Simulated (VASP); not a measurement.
# Ce2BiO2 (I4/mmm) in VASP: single point with BLYP+D3(BJ)

Aim: the single point of Ce2BiO2 with BLYP+D3(BJ).

Program: VASP 6.6.1. These are calculated values, not measurements. Logs are shortened: lines on timing, memory, paths and dates and some standing lists are left out, and cuts for length are marked.

### Step 1. The cell of the first run

It takes space group I4/mmm (No. 139, tetragonal). The conventional cell has a = 4.009 Å, b = 4.009 Å, c = 12.905 Å, α = 90.00°, β = 90.00°, γ = 90.00°. Within 3.1 Å of Ce (site symmetry 4mm) lie 4 O at 2.34 Å. Within 4.6 Å of Bi (site symmetry 4/mmm) lie 10 Ce at 3.48 to 4.44 Å and 8 O at 3.80 Å and 4 Bi at 4.01 Å. O (site symmetry -4m2) has 4 Ce at 2.34 Å and 4 O at 2.83 Å within 3.1 Å.

### Step 2. Single point, BLYP+D3(BJ), collinear spin, antiferromagnetic start

INCAR

```
SYSTEM = Ce2BiO2
AGGAC    = 1.0          
AGGAX    = 1.0          
ALDAC    = 0.0          
ALDAX    = 1.0          
ALGO     = Normal         ! electronic algorithm
EDIFF    = 1E-6           ! SCF threshold, eV
ENCUT    = 520            ! plane-wave cutoff, eV
GGA      = B5             ! functional
ISIF     = 2              ! what is computed and relaxed
ISMEAR   = 0              ! smearing method
ISPIN    = 2              ! spin polarisation
IVDW     = 12             ! dispersion correction
KPAR     = 4            
LASPH    = .TRUE.         ! aspherical terms in the spheres
LCHARG   = .FALSE.        ! write CHGCAR
LMAXMIX  = 6              ! l up to which the mixer works
LORBIT   = 11             ! projections on sites
LREAL    = .FALSE.        ! projectors in reciprocal space
LWAVE    = .FALSE.        ! write WAVECAR
MAGMOM   = 1 -1 0 0 0     ! initial moments
NBANDS   = 38             ! bands
NELM     = 150            ! most SCF steps
PREC     = Accurate       ! precision mode
SIGMA    = 0.1            ! smearing width, eV
VDW_A1   = 0.4298       
VDW_A2   = 4.2359       
VDW_S6   = 1.0          
VDW_S8   = 2.6996
```

KPOINTS

```
k-points
0
G
  10 10 10
  0 0 0
```

POSCAR

```
Ce2BiO2
1.0
   -2.0045198575      2.0045198575      6.4527283149
    2.0045198575     -2.0045198575      6.4527283149
    2.0045198575      2.0045198575     -6.4527283149
Ce Bi O
2 1 2
Direct
    0.3438363353      0.3438363353      0.0000000000
    0.6561634146      0.6561634146      0.0000000000
   -0.0000001199     -0.0000001199      0.0000000000
    0.2500001850      0.7500001850      0.5000000000
    0.7500001850      0.2500001850      0.5000000000
```

Potentials or basis: VASP PAW PBE potentials, release 64 (Ce, Bi_d, O).

Launch:

```sh
$ cat potpaw_PBE.64/Ce/POTCAR potpaw_PBE.64/Bi_d/POTCAR potpaw_PBE.64/O/POTCAR > POTCAR
$ mpirun -np 4 vasp_std > vasp.out
```

OUTCAR:

```text
SYSTEM = Ce2BiO2
   EDIFF = 1E-6
   ENCUT = 520
   GGA = B5
   ISIF = 2
   ISMEAR = 0
   ISPIN = 2
   IVDW = 12
   LASPH = .TRUE.
   LORBIT = 11
   LREAL = .FALSE.
   NELM = 150
   PREC = Accurate
 IVDW          = 12

 ion  position               nearest neighbor table
   1  0.344  0.344  0.000-   4 2.34   5 2.34   4 2.34   5 2.34   3 3.48   3 3.48   3 3.48   3 3.48

   2  0.656  0.656  0.000-   4 2.34   5 2.34   4 2.34   5 2.34   3 3.48   3 3.48   3 3.48   3 3.48

   3  1.000  1.000  0.000-   2 3.48   2 3.48   2 3.48   2 3.48   1 3.48   1 3.48   1 3.48   1 3.48

   4  0.250  0.750  0.500-   1 2.34   1 2.34   2 2.34   2 2.34
   5  0.750  0.250  0.500-   1 2.34   1 2.34   2 2.34   2 2.34

  LATTYP: Found a body centered tetragonal cell.
 ALAT       =     4.0090397150
 C/A-ratio  =     3.2190892451

  Lattice vectors:

 A1 = (  -2.0045198575,   2.0045198575,   6.4527283149)
 A2 = (   2.0045198575,  -2.0045198575,   6.4527283149)
 A3 = (   2.0045198575,   2.0045198575,  -6.4527283149)

Analysis of symmetry for initial positions (statically):
=====================================================================
 Subroutine PRICEL returns:
 Original cell was already a primitive cell.

 Routine SETGRP: Setting up the symmetry group for a
 body centered tetragonal supercell.

 Subroutine GETGRP returns: Found 16 space group operations
 (whereof 16 operations were pure point group operations)
 out of a pool of 16 trial point group operations.

The static configuration has the point symmetry D_4h.

Analysis of symmetry for dynamics (positions and initial velocities):
=====================================================================
 Subroutine PRICEL returns:
 Original cell was already a primitive cell.

 Routine SETGRP: Setting up the symmetry group for a
 body centered tetragonal supercell.

 Subroutine GETGRP returns: Found 16 space group operations
 (whereof 16 operations were pure point group operations)
 out of a pool of 16 trial point group operations.

The dynamic configuration has the point symmetry D_4h.

Analysis of structural, dynamic, and magnetic symmetry:
=====================================================================
 Subroutine PRICEL returns:
 Original cell was already a primitive cell.

 Routine SETGRP: Setting up the symmetry group for a
 body centered tetragonal supercell.

 Subroutine GETGRP returns: Found 16 space group operations
 (whereof 16 operations were pure point group operations)
 out of a pool of 16 trial point group operations.

The overall configuration has the point symmetry D_4h.

 Subroutine INISYM returns: Found 16 space group operations
 (whereof 16 operations are pure point group operations),
 and found     1 'primitive' translations

----------------------------------------------------------------------------------------

                                     Primitive cell

  volume of cell :     103.7108

  direct lattice vectors                    reciprocal lattice vectors
    -2.004519858  2.004519858  6.452728315     0.000000000  0.249436292  0.077486603
     2.004519858 -2.004519858  6.452728315     0.249436292  0.000000000  0.077486603
     2.004519858  2.004519858 -6.452728315     0.249436292  0.249436292  0.000000000

  length of vectors
     7.047971511  7.047971511  7.047971511     0.261194635  0.261194635  0.352756187

  position of ions in fractional coordinates (direct lattice)
     0.343836335  0.343836335  0.000000000
     0.656163415  0.656163415  0.000000000
     0.999999880  0.999999880  0.000000000
     0.250000185  0.750000185  0.500000000
     0.750000185  0.250000185  0.500000000

  ion indices of the primitive-cell ions
   primitive index   ion index
                 1           1
                 2           2
                 3           3
                 4           4
                 5           5

----------------------------------------------------------------------------------------

 KPOINTS: k-points

Automatic generation of k-mesh.
[... 28 lines left out ...]
  0.500000  0.000000  0.000000      4.000000
[... 16 lines left out ...]
  0.300000  0.300000  0.000000      8.000000
  0.400000  0.300000  0.000000     16.000000
 [... further k-points ...]
   k-points           NKPTS =    102   k-points in BZ     NKDIM =    102   number of bands    NBANDS=     38
   number of dos      NEDOS =    301   number of ions     NIONS =      5
   total plane-waves  NPLWV = 157464
   dimension x,y,z NGX =    54 NGY =   54 NGZ =   54
   dimension x,y,z NGXF=   108 NGYF=  108 NGZF=  108
   ions per type =               2   1   2
   NGX,Y,Z   is equivalent  to a cutoff of  12.74, 12.74, 12.74 a.u.
   NGXF,Y,Z  is equivalent  to a cutoff of  25.47, 25.47, 25.47 a.u.
 SYSTEM =  Ce2BiO2
   PREC   = accura    normal or accurate (medium, high low for compatibility)
   ISTART =      0    job   : 0-new  1-cont  2-samecut
   ICHARG =      2    charge: 1-file 2-atom 10-const
   ISPIN  =      2    spin polarized calculation?
   LNONCOLLINEAR =      F non collinear calculations
   LSORBIT =      F    spin-orbit coupling
   LASPH  =      T    aspherical Exc in radial PAW
   ENCUT  =  520.0 eV  38.22 Ry    6.18 a.u.  13.10 13.10 13.10*2*pi/ulx,y,z
   NELM   =    150;   NELMIN=  2; NELMDL= -5     # of ELM steps
   EDIFF  = 0.1E-05   stopping-criterion for ELM
   LREAL  =      F    real-space projection
   EDIFFG = 0.1E-04   stopping-criterion for IOM
   NSW    =      0    number of steps for IOM
   IBRION =     -1    ionic relax: 0-MD 1-quasi-New 2-CG
   NFREE  =      0    steps in history (QN), initial steepest desc. (CG)
   ISIF   =      2    stress and relaxation
   ISYM   =      2    0-nonsym 1-usesym 2-fastsym
   POTIM  = 0.5000    time-step for ionic-motion
   TEBEG  =    0.0;   TEEND  =   0.0 temperature during run
   PSTRESS=    0.0 pullay stress
   NELECT =      51.0000    total number of electrons
   NUPDOWN=      -1.0000    fix difference up-down
   EMIN   =  10.00;   EMAX   =-10.00  energy-range for DOS
   EFERMI =   0.00;   METHOD = LEGACY
   ISMEAR =     0;   SIGMA  =   0.10  broadening in eV -4-tet -1-fermi 0-gaus
   EFERMI_NEDOS =   21; number of points for ismear=-14 and -15
   IALGO  =     38    algorithm
   IMIX   =      4    mixing-type and parameters
     AMIX     =   0.40;   BMIX     =  1.00
     AMIX_MAG =   1.60;   BMIX_MAG =  1.00
  volume/ion in A,a.u.               =      20.74       139.98
  Fermi-wavevector in a.u.,A,eV,Ry     =   1.292182  2.441869 22.718098  1.669733
  Thomas-Fermi vector in A             =   2.423905
   LORBIT       =     11    0 simple, 1 ext, 2 COOP (PROOUT), +10 PAW based schemes
   GGA     = B5    functional components
   LHFCALC =     F    Hartree Fock is set to
   AEXX    =    0.0000 exact exchange contribution
   IVDW    =    12    specifies the selected vdW correction
   LEPSILON=     F    determine dielectric tensor
   LRPA    =     F    only Hartree local field effects (RPA)
 spin polarized calculation
 Gauss-broadening in eV      SIGMA  =   0.10
  energy-cutoff  :      520.00
  volume of cell :      103.71
 maximum number of plane-waves:      2836
 NGX is ok and might be reduce to    54
   NGX = 27   NGY = 27   NGZ = 27

 number of electron      51.0000005 magnetization       0.0000000

 Free energy of the ion-electron system (eV)
  ---------------------------------------------------
  ext. energy  EPLUGINS =         0.00000000
  ---------------------------------------------------
  free energy    TOTEN  =       -35.73621737 eV

  energy without entropy =      -35.66890757  energy(sigma->0) =      -35.70256247

 E-fermi :   8.3168     XC(G=0): -10.0510

 val. band max:        8.3163671671   @ k =   0.5000   0.2000   0.1000
 cond. band min:       8.3169507992   @ k =  -0.1000  -0.4000   0.1000
 fundamental gap:      0.0005836321
 Fermi energy:         8.3167615609

 spin component 1

 k-point     1 :       0.0000    0.0000    0.0000
  band No.  band energies     occupation
      1     -26.5337      1.00000
      2     -26.2022      1.00000
      3     -13.5993      1.00000
      4     -13.5887      1.00000
      5     -13.5728      1.00000
      6     -13.5728      1.00000
[... 949 lines left out ...]
     36       9.0297      0.00000
     37       9.1337      0.00000

 [... further k-points ...]

 spin component 2

 k-point     1 :       0.0000    0.0000    0.0000
  band No.  band energies     occupation
      1     -26.5336      1.00000
      2     -26.2023      1.00000
      3     -13.5993      1.00000
      4     -13.5887      1.00000
      5     -13.5728      1.00000
      6     -13.5728      1.00000
[... 949 lines left out ...]
     36       9.0297      0.00000
     37       9.1337      0.00000

 [... further k-points ...]

 [bands above 37 left out]

------------------------ aborting loop because EDIFF is reached ----------------------------------------

 Edisp (eV)   -4.04359

 E8    (eV) :    -3.1486

  FORCE on cell =-STRESS in cart. coord.  units (eV):
  Direction    XX          YY          ZZ          XY          YZ          ZX
  --------------------------------------------------------------------------------------
  -------------------------------------------------------------------------------------
  Total       0.04983     0.04983     0.02619     0.00000     0.00000     0.00000
  in kB       0.76973     0.76973     0.40464     0.00000     0.00000     0.00000
  external pressure =        0.65 kB  Pullay stress =        0.00 kB

 VOLUME and BASIS-vectors are now :
 -----------------------------------------------------------------------------
  energy-cutoff  :      520.00
  volume of cell :      103.71
      direct lattice vectors                 reciprocal lattice vectors
    -2.004519858  2.004519858  6.452728315     0.000000000  0.249436292  0.077486603
     2.004519858 -2.004519858  6.452728315     0.249436292  0.000000000  0.077486603
     2.004519858  2.004519858 -6.452728315     0.249436292  0.249436292  0.000000000

 POSITION                                       TOTAL-FORCE (eV/Angst)
 -----------------------------------------------------------------------------------
      0.00000      0.00000      4.43736        -0.000000     -0.000000      0.010948
      0.00000      0.00000      8.46809        -0.000000     -0.000000     -0.010948
      0.00000      0.00000     12.90546         0.000000      0.000000     -0.000000
      2.00452      0.00000      3.22637         0.000000      0.000000     -0.000000
      0.00000      2.00452      3.22637         0.000000      0.000000     -0.000000
 -----------------------------------------------------------------------------------
    total drift:                                0.000000      0.000000     -0.000860

  FREE ENERGIE OF THE ION-ELECTRON SYSTEM (eV)
  ---------------------------------------------------
  free  energy   TOTEN  =       -39.7798096762 eV

  energy  without entropy=      -39.7124998687  energy(sigma->0) =      -39.74615477

 total charge

# of ion       s       p       d       f       tot
--------------------------------------------------
    1        2.061   5.745   0.755   1.130   9.691
    2        2.061   5.745   0.755   1.130   9.691
    3        1.451   1.696   9.885   0.000  13.032
    4        1.566   3.479   0.000   0.000   5.045
    5        1.566   3.479   0.000   0.000   5.045
--------------------------------------------------
tot          8.704  20.144  11.395   2.259  42.502

 magnetization (x)

# of ion       s       p       d       f       tot
--------------------------------------------------
    1       -0.001  -0.002   0.013   0.583   0.593
    2        0.001   0.002  -0.013  -0.583  -0.593
    3        0.000   0.000   0.000   0.000   0.000
    4        0.000   0.000   0.000   0.000   0.000
    5        0.000   0.000   0.000   0.000   0.000
--------------------------------------------------
tot          0.000   0.000   0.000   0.000   0.000
```

Run time: 21 min. Hardware: 4 MPI ranks of AMD EPYC 7R43 (Zen 3), shared host; peak memory 0.95 GiB.

What came out:

```
Free energy                                           : -39.7798 eV
Pressure                                              : 0.1 GPa
Largest force                                         : 0.011 eV/Å
Net moment                                            : 0.00 μB per cell
Site moments                                          : Ce +0.59, -0.59; Bi +0.00; O +0.00 μB
Valence electrons inside the program's atomic spheres : Ce 9.69; Bi 13.03; O 5.04
Dispersion energy per atom                            : -0.809 eV
```

Forces in eV/Å, atoms in the order of the input:
```
Ce   0.000  0.000  0.011
Ce   0.000  0.000 -0.011
Bi   0.000  0.000  0.000
O    0.000  0.000  0.000
O    0.000  0.000  0.000
```

Levels at points of the mesh, in eV from the Fermi level:
Spin up:
```csv
k point,band 22,band 23,band 24,band 25,band 26,band 27,band 28,band 29
"(0.00, 0.00, 0.00)",-4.10,-1.15,-0.07,-0.07,0.03,0.06,0.09,0.19
"(0.50, 0.00, 0.00)",-4.31,-2.73,-1.41,-0.32,-0.03,0.14,0.16,0.27
"(0.50, 0.50, 0.00)",-3.92,-2.78,-2.76,-1.56,0.03,0.12,0.14,0.35
"(0.50, 0.50, 0.50)",-4.02,-2.28,-0.26,-0.26,0.03,0.04,0.07,0.33
```
Spin down:
```
           k point  band 22  band 23  band 24  band 25  band 26  band 27  band 28  band 29
(0.00, 0.00, 0.00)    -4.10    -1.15    -0.07    -0.07     0.03     0.06     0.09     0.19
(0.50, 0.00, 0.00)    -4.31    -2.73    -1.41    -0.32    -0.03     0.14     0.16     0.27
(0.50, 0.50, 0.00)    -3.92    -2.78    -2.76    -1.56     0.03     0.12     0.14     0.35
(0.50, 0.50, 0.50)    -4.02    -2.28    -0.26    -0.26     0.03     0.04     0.07     0.33
```

Caveat: the magnetic or orbital state may not be the lowest; the PAW data sets were made with another functional, which shifts forces and pressure a little; spin-orbit coupling is left out, which moves the levels of the heavy elements; semilocal functionals describe open f shells poorly, which spoils levels, moments and volumes.
